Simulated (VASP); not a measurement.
# AgCl (Fm-3m) in VASP: single point with PBEsol

Aim: the single point of AgCl with PBEsol.

Everything below comes from runs of VASP 6.6.1. Logs are shortened: lines on timing, memory, paths and dates and some standing lists are left out, and cuts for length are marked.

### 1 The cell of the first run

Symmetry: Fm-3m, No. 225, cubic system. The conventional cell has a = 5.470 Å, b = 5.470 Å, c = 5.470 Å, α = 90.00°, β = 90.00°, γ = 90.00°. Ag (site symmetry m-3m) has 6 Cl at 2.73 Å within 3.6 Å. Within 3.6 Å of Cl (site symmetry m-3m) lie 6 Ag at 2.73 Å.

### 2 Single point, PBEsol, non-collinear spin, typed start, spin-orbit coupling

INCAR reads:

```
SYSTEM = AgCl
  PREC = Accurate
  ENCUT = 520
  EDIFF = 1E-6
  ISMEAR = -1
  SIGMA = 0.02
  LREAL = .FALSE.
  LASPH = .TRUE.
  NELM = 150
  ALGO = Normal
  ISIF = 2
  LWAVE = .FALSE.
  LCHARG = .TRUE.
  MAGMOM = 0 0 0.6 0 0 0
  LORBIT = 11
  LSORBIT = .TRUE.
  GGA_COMPAT = .FALSE.
  LORBMOM = .TRUE.
  LMAXMIX = 4
  GGA = PS
  LVHAR = .TRUE.
  NBANDS = 30
```

KPOINTS reads:

```
Automatic mesh
0
G
  10 10 10
  0 0 0
```

POSCAR reads:

```
AgCl
1.0
    0.0000000000      2.7350000000      2.7350000000
    2.7350000000      0.0000000000      2.7350000000
    2.7350000000      2.7350000000      0.0000000000
Ag Cl
1 1
Direct
    0.0000000000      0.0000000000      0.0000000000
    0.5000000000      0.5000000000      0.5000000000
```

Potentials or basis: VASP PAW PBE potentials, release 64 (Ag, Cl).

Command:

```sh
$ cat potpaw_PBE.64/Ag/POTCAR potpaw_PBE.64/Cl/POTCAR > POTCAR
$ mpirun -np 1 vasp_ncl > vasp.out
```

OUTCAR:

```text
SYSTEM = AgCl
   PREC = Accurate
   ENCUT = 520
   EDIFF = 1E-6
   ISMEAR = -1
   LREAL = .FALSE.
   LASPH = .TRUE.
   NELM = 150
   ISIF = 2
   LORBIT = 11
   LSORBIT = .TRUE.
   GGA = PS

 ion  position               nearest neighbor table
   1  0.000  0.000  0.000-   2 2.73   2 2.73   2 2.73   2 2.73   2 2.73   2 2.73
   2  0.500  0.500  0.500-   1 2.73   1 2.73   1 2.73   1 2.73   1 2.73   1 2.73

  LATTYP: Found a face centered cubic cell.
 ALAT       =     5.4700000000

  Lattice vectors:

 A1 = (   0.0000000000,   2.7350000000,   2.7350000000)
 A2 = (   2.7350000000,   0.0000000000,   2.7350000000)
 A3 = (   2.7350000000,   2.7350000000,   0.0000000000)

Analysis of symmetry for initial positions (statically):
=====================================================================
 Subroutine PRICEL returns:
 Original cell was already a primitive cell.

 Routine SETGRP: Setting up the symmetry group for a
 face centered cubic supercell.

 Subroutine GETGRP returns: Found 48 space group operations
 (whereof 48 operations were pure point group operations)
 out of a pool of 48 trial point group operations.

The static configuration has the point symmetry O_h .

Analysis of symmetry for dynamics (positions and initial velocities):
=====================================================================
 Subroutine PRICEL returns:
 Original cell was already a primitive cell.

 Routine SETGRP: Setting up the symmetry group for a
 face centered cubic supercell.

 Subroutine GETGRP returns: Found 48 space group operations
 (whereof 48 operations were pure point group operations)
 out of a pool of 48 trial point group operations.

The dynamic configuration has the point symmetry O_h .

Analysis of structural, dynamic, and magnetic symmetry:
=====================================================================
 Subroutine PRICEL returns:
 Original cell was already a primitive cell.

 Routine SETGRP: Setting up the symmetry group for a
 face centered cubic supercell.

 Subroutine GETGRP returns: Found  8 space group operations
 (whereof  8 operations were pure point group operations)
 out of a pool of 48 trial point group operations.

The overall configuration has the point symmetry C_4h.

 Subroutine INISYM returns: Found  8 space group operations
 (whereof  8 operations are pure point group operations),
 and found     1 'primitive' translations

----------------------------------------------------------------------------------------

                                     Primitive cell

  volume of cell :      40.9168

  direct lattice vectors                    reciprocal lattice vectors
     0.000000000  2.735000000  2.735000000    -0.182815356  0.182815356  0.182815356
     2.735000000  0.000000000  2.735000000     0.182815356 -0.182815356  0.182815356
     2.735000000  2.735000000  0.000000000     0.182815356  0.182815356 -0.182815356

  length of vectors
     3.867874093  3.867874093  3.867874093     0.316645486  0.316645486  0.316645486

  position of ions in fractional coordinates (direct lattice)
     0.000000000  0.000000000  0.000000000
     0.500000000  0.500000000  0.500000000

  ion indices of the primitive-cell ions
   primitive index   ion index
                 1           1
                 2           2

----------------------------------------------------------------------------------------

 KPOINTS: Automatic mesh

Automatic generation of k-mesh.
 Grid dimensions read from file:
 generate k-points for:   10   10   10

 Generating k-lattice:

  Cartesian coordinates                     Fractional coordinates (reciprocal lattice)
    -0.018281536  0.018281536  0.018281536     0.100000000  0.000000000  0.000000000
[... 97 lines left out ...]

 number of electron      18.0000002 magnetization       0.0000000      0.0000000     -0.0002512

 number of electron      18.0000002 magnetization       0.0000000     -0.0000000     -0.0000899

 number of electron      18.0000002 magnetization      -0.0000000     -0.0000000     -0.0000815

 Free energy of the ion-electron system (eV)
  ---------------------------------------------------
  ext. energy  EPLUGINS =         0.00000000
  ---------------------------------------------------
  free energy    TOTEN  =        -6.08102488 eV

  energy without entropy =       -6.08102488  energy(sigma->0) =       -6.08102488

 E-fermi :   4.6475     XC(G=0): -10.4348

 val. band max:        4.2904240238   @ k =   0.5000   0.0000   0.0000
 cond. band min:       4.9741369634   @ k =   0.0000   0.0000   0.0000
 fundamental gap:      0.6837129396
 Fermi energy:         4.6474629787

 k-point     1 :       0.0000    0.0000    0.0000
  band No.  band energies     occupation
      1     -11.1789      1.00000
      2     -11.1788      1.00000
      3       1.2952      1.00000
      4       1.2952      1.00000
      5       1.2952      1.00000
      6       1.2952      1.00000
[... 781 lines left out ...]
     29      17.6162      0.00000
     30      17.6162      0.00000

 [... further k-points ...]

------------------------ aborting loop because EDIFF is reached ----------------------------------------

  FORCE on cell =-STRESS in cart. coord.  units (eV):
  Direction    XX          YY          ZZ          XY          YZ          ZX
  --------------------------------------------------------------------------------------
  -------------------------------------------------------------------------------------
  Total       -0.2051939     -0.2051939     -0.2051964     -0.0000000     -0.0000000      0.0000000
  in kB       -8.0347605     -8.0347605     -8.0348596     -0.0000006     -0.0000000      0.0000000
  external PRESSURE =      -8.0347935 kB  Pullay stress =       0.0000000 kB

 VOLUME and BASIS-vectors are now :
 -----------------------------------------------------------------------------
  energy-cutoff  :      520.00
  volume of cell :       40.92
      direct lattice vectors                 reciprocal lattice vectors
     0.000000000  2.735000000  2.735000000    -0.182815356  0.182815356  0.182815356
     2.735000000  0.000000000  2.735000000     0.182815356 -0.182815356  0.182815356
     2.735000000  2.735000000  0.000000000     0.182815356  0.182815356 -0.182815356

 POSITION                                       TOTAL-FORCE (eV/Angst)
 -----------------------------------------------------------------------------------
      0.00000      0.00000      0.00000        -0.000000      0.000000      0.000000
      2.73500      2.73500      2.73500         0.000000      0.000000      0.000000
 -----------------------------------------------------------------------------------
    total drift:                                0.000000      0.000000      0.000000

  FREE ENERGIE OF THE ION-ELECTRON SYSTEM (eV)
  ---------------------------------------------------
  free  energy   TOTEN  =        -6.0810248769 eV

  energy  without entropy=       -6.0810248768  energy(sigma->0) =       -6.08102488

 orbital moment (x)

 # of ion     p       d       tot
 ----------------------------------------
  1         0.000   0.000   0.000
  2        -0.000   0.000  -0.000
 ----------------------------------------
           -0.000   0.000   0.000

 orbital moment (y)

 # of ion     p       d       tot
 ----------------------------------------
  1         0.000  -0.000  -0.000
  2         0.000   0.000   0.000
 ----------------------------------------
            0.000  -0.000  -0.000

 orbital moment (z)

 # of ion     p       d       tot
 ----------------------------------------
  1         0.000  -0.000  -0.000
  2         0.000   0.000   0.000
 ----------------------------------------
            0.000  -0.000   0.000

 Spin-Orbit-Coupling matrix elements

 Ion:    1  E_soc:     -0.0386618
 l=   1
     0.0000000    -0.0009280    -0.0009280
    -0.0009280     0.0000000    -0.0009280
    -0.0009280    -0.0009280     0.0000000
 l=   2
     0.0000000    -0.0011270     0.0000000    -0.0011270    -0.0043886
    -0.0011270     0.0000000    -0.0032915    -0.0011270    -0.0010972
     0.0000000    -0.0032915     0.0000000    -0.0032915     0.0000000
    -0.0011270    -0.0011270    -0.0032915     0.0000000    -0.0010972
    -0.0043886    -0.0010972     0.0000000    -0.0010972     0.0000000
 l=   3
     0.0000000     0.0000000     0.0000000     0.0000000     0.0000000     0.0000000     0.0000000
     0.0000000     0.0000000     0.0000000     0.0000000     0.0000000     0.0000000     0.0000000
     0.0000000     0.0000000     0.0000000     0.0000000     0.0000000     0.0000000     0.0000000
     0.0000000     0.0000000     0.0000000     0.0000000     0.0000000     0.0000000     0.0000000
     0.0000000     0.0000000     0.0000000     0.0000000     0.0000000     0.0000000     0.0000000
     0.0000000     0.0000000     0.0000000     0.0000000     0.0000000     0.0000000     0.0000000
     0.0000000     0.0000000     0.0000000     0.0000000     0.0000000     0.0000000     0.0000000

 Ion:    2  E_soc:     -0.0034731
 l=   1
     0.0000000    -0.0005789    -0.0005789
    -0.0005789     0.0000000    -0.0005789
    -0.0005789    -0.0005789     0.0000000
 l=   2
     0.0000000     0.0000000     0.0000000     0.0000000     0.0000000
     0.0000000     0.0000000     0.0000000     0.0000000     0.0000000
     0.0000000     0.0000000     0.0000000     0.0000000     0.0000000
     0.0000000     0.0000000     0.0000000     0.0000000     0.0000000
     0.0000000     0.0000000     0.0000000     0.0000000     0.0000000
 l=   3
     0.0000000     0.0000000     0.0000000     0.0000000     0.0000000     0.0000000     0.0000000
     0.0000000     0.0000000     0.0000000     0.0000000     0.0000000     0.0000000     0.0000000
     0.0000000     0.0000000     0.0000000     0.0000000     0.0000000     0.0000000     0.0000000
     0.0000000     0.0000000     0.0000000     0.0000000     0.0000000     0.0000000     0.0000000
     0.0000000     0.0000000     0.0000000     0.0000000     0.0000000     0.0000000     0.0000000
     0.0000000     0.0000000     0.0000000     0.0000000     0.0000000     0.0000000     0.0000000
     0.0000000     0.0000000     0.0000000     0.0000000     0.0000000     0.0000000     0.0000000

 total charge

# of ion       s       p       d       tot
------------------------------------------
    1        0.213   0.158   9.358   9.729
    2        1.594   3.439   0.000   5.033
--------------------------------------------------
tot          1.807   3.597   9.358  14.762

 magnetization (x)

# of ion       s       p       d       tot
------------------------------------------
    1        0.000   0.000   0.000   0.000
    2        0.000   0.000   0.000   0.000
--------------------------------------------------
tot          0.000   0.000   0.000   0.000

 magnetization (y)

# of ion       s       p       d       tot
------------------------------------------
    1        0.000   0.000   0.000   0.000
    2        0.000   0.000   0.000   0.000
--------------------------------------------------
tot          0.000   0.000   0.000   0.000

 magnetization (z)

# of ion       s       p       d       tot
------------------------------------------
    1       -0.000  -0.000  -0.000  -0.000
    2        0.000   0.000   0.000   0.000
--------------------------------------------------
tot         -0.000   0.000  -0.000   0.000
```

It took 2.7 min on 1 thread of Intel Xeon 6975P-C (Granite Rapids), shared host; peak memory 0.44 GiB.

What came out:

```yaml
Free_energy: -6.0810 eV
Pressure: -0.8 GPa
Net_moment: 0.00 μB per cell
Valence_electrons_inside_the_program's_atomic_spheres: Ag 9.73; Cl 5.03
```

Moments on the atoms (μB; x, y, z):
```
Ag  0.00 0.00 0.00
Cl  0.00 0.00 0.00
```

Caveat: the PAW data sets were made with another functional, which shifts forces and pressure a little.
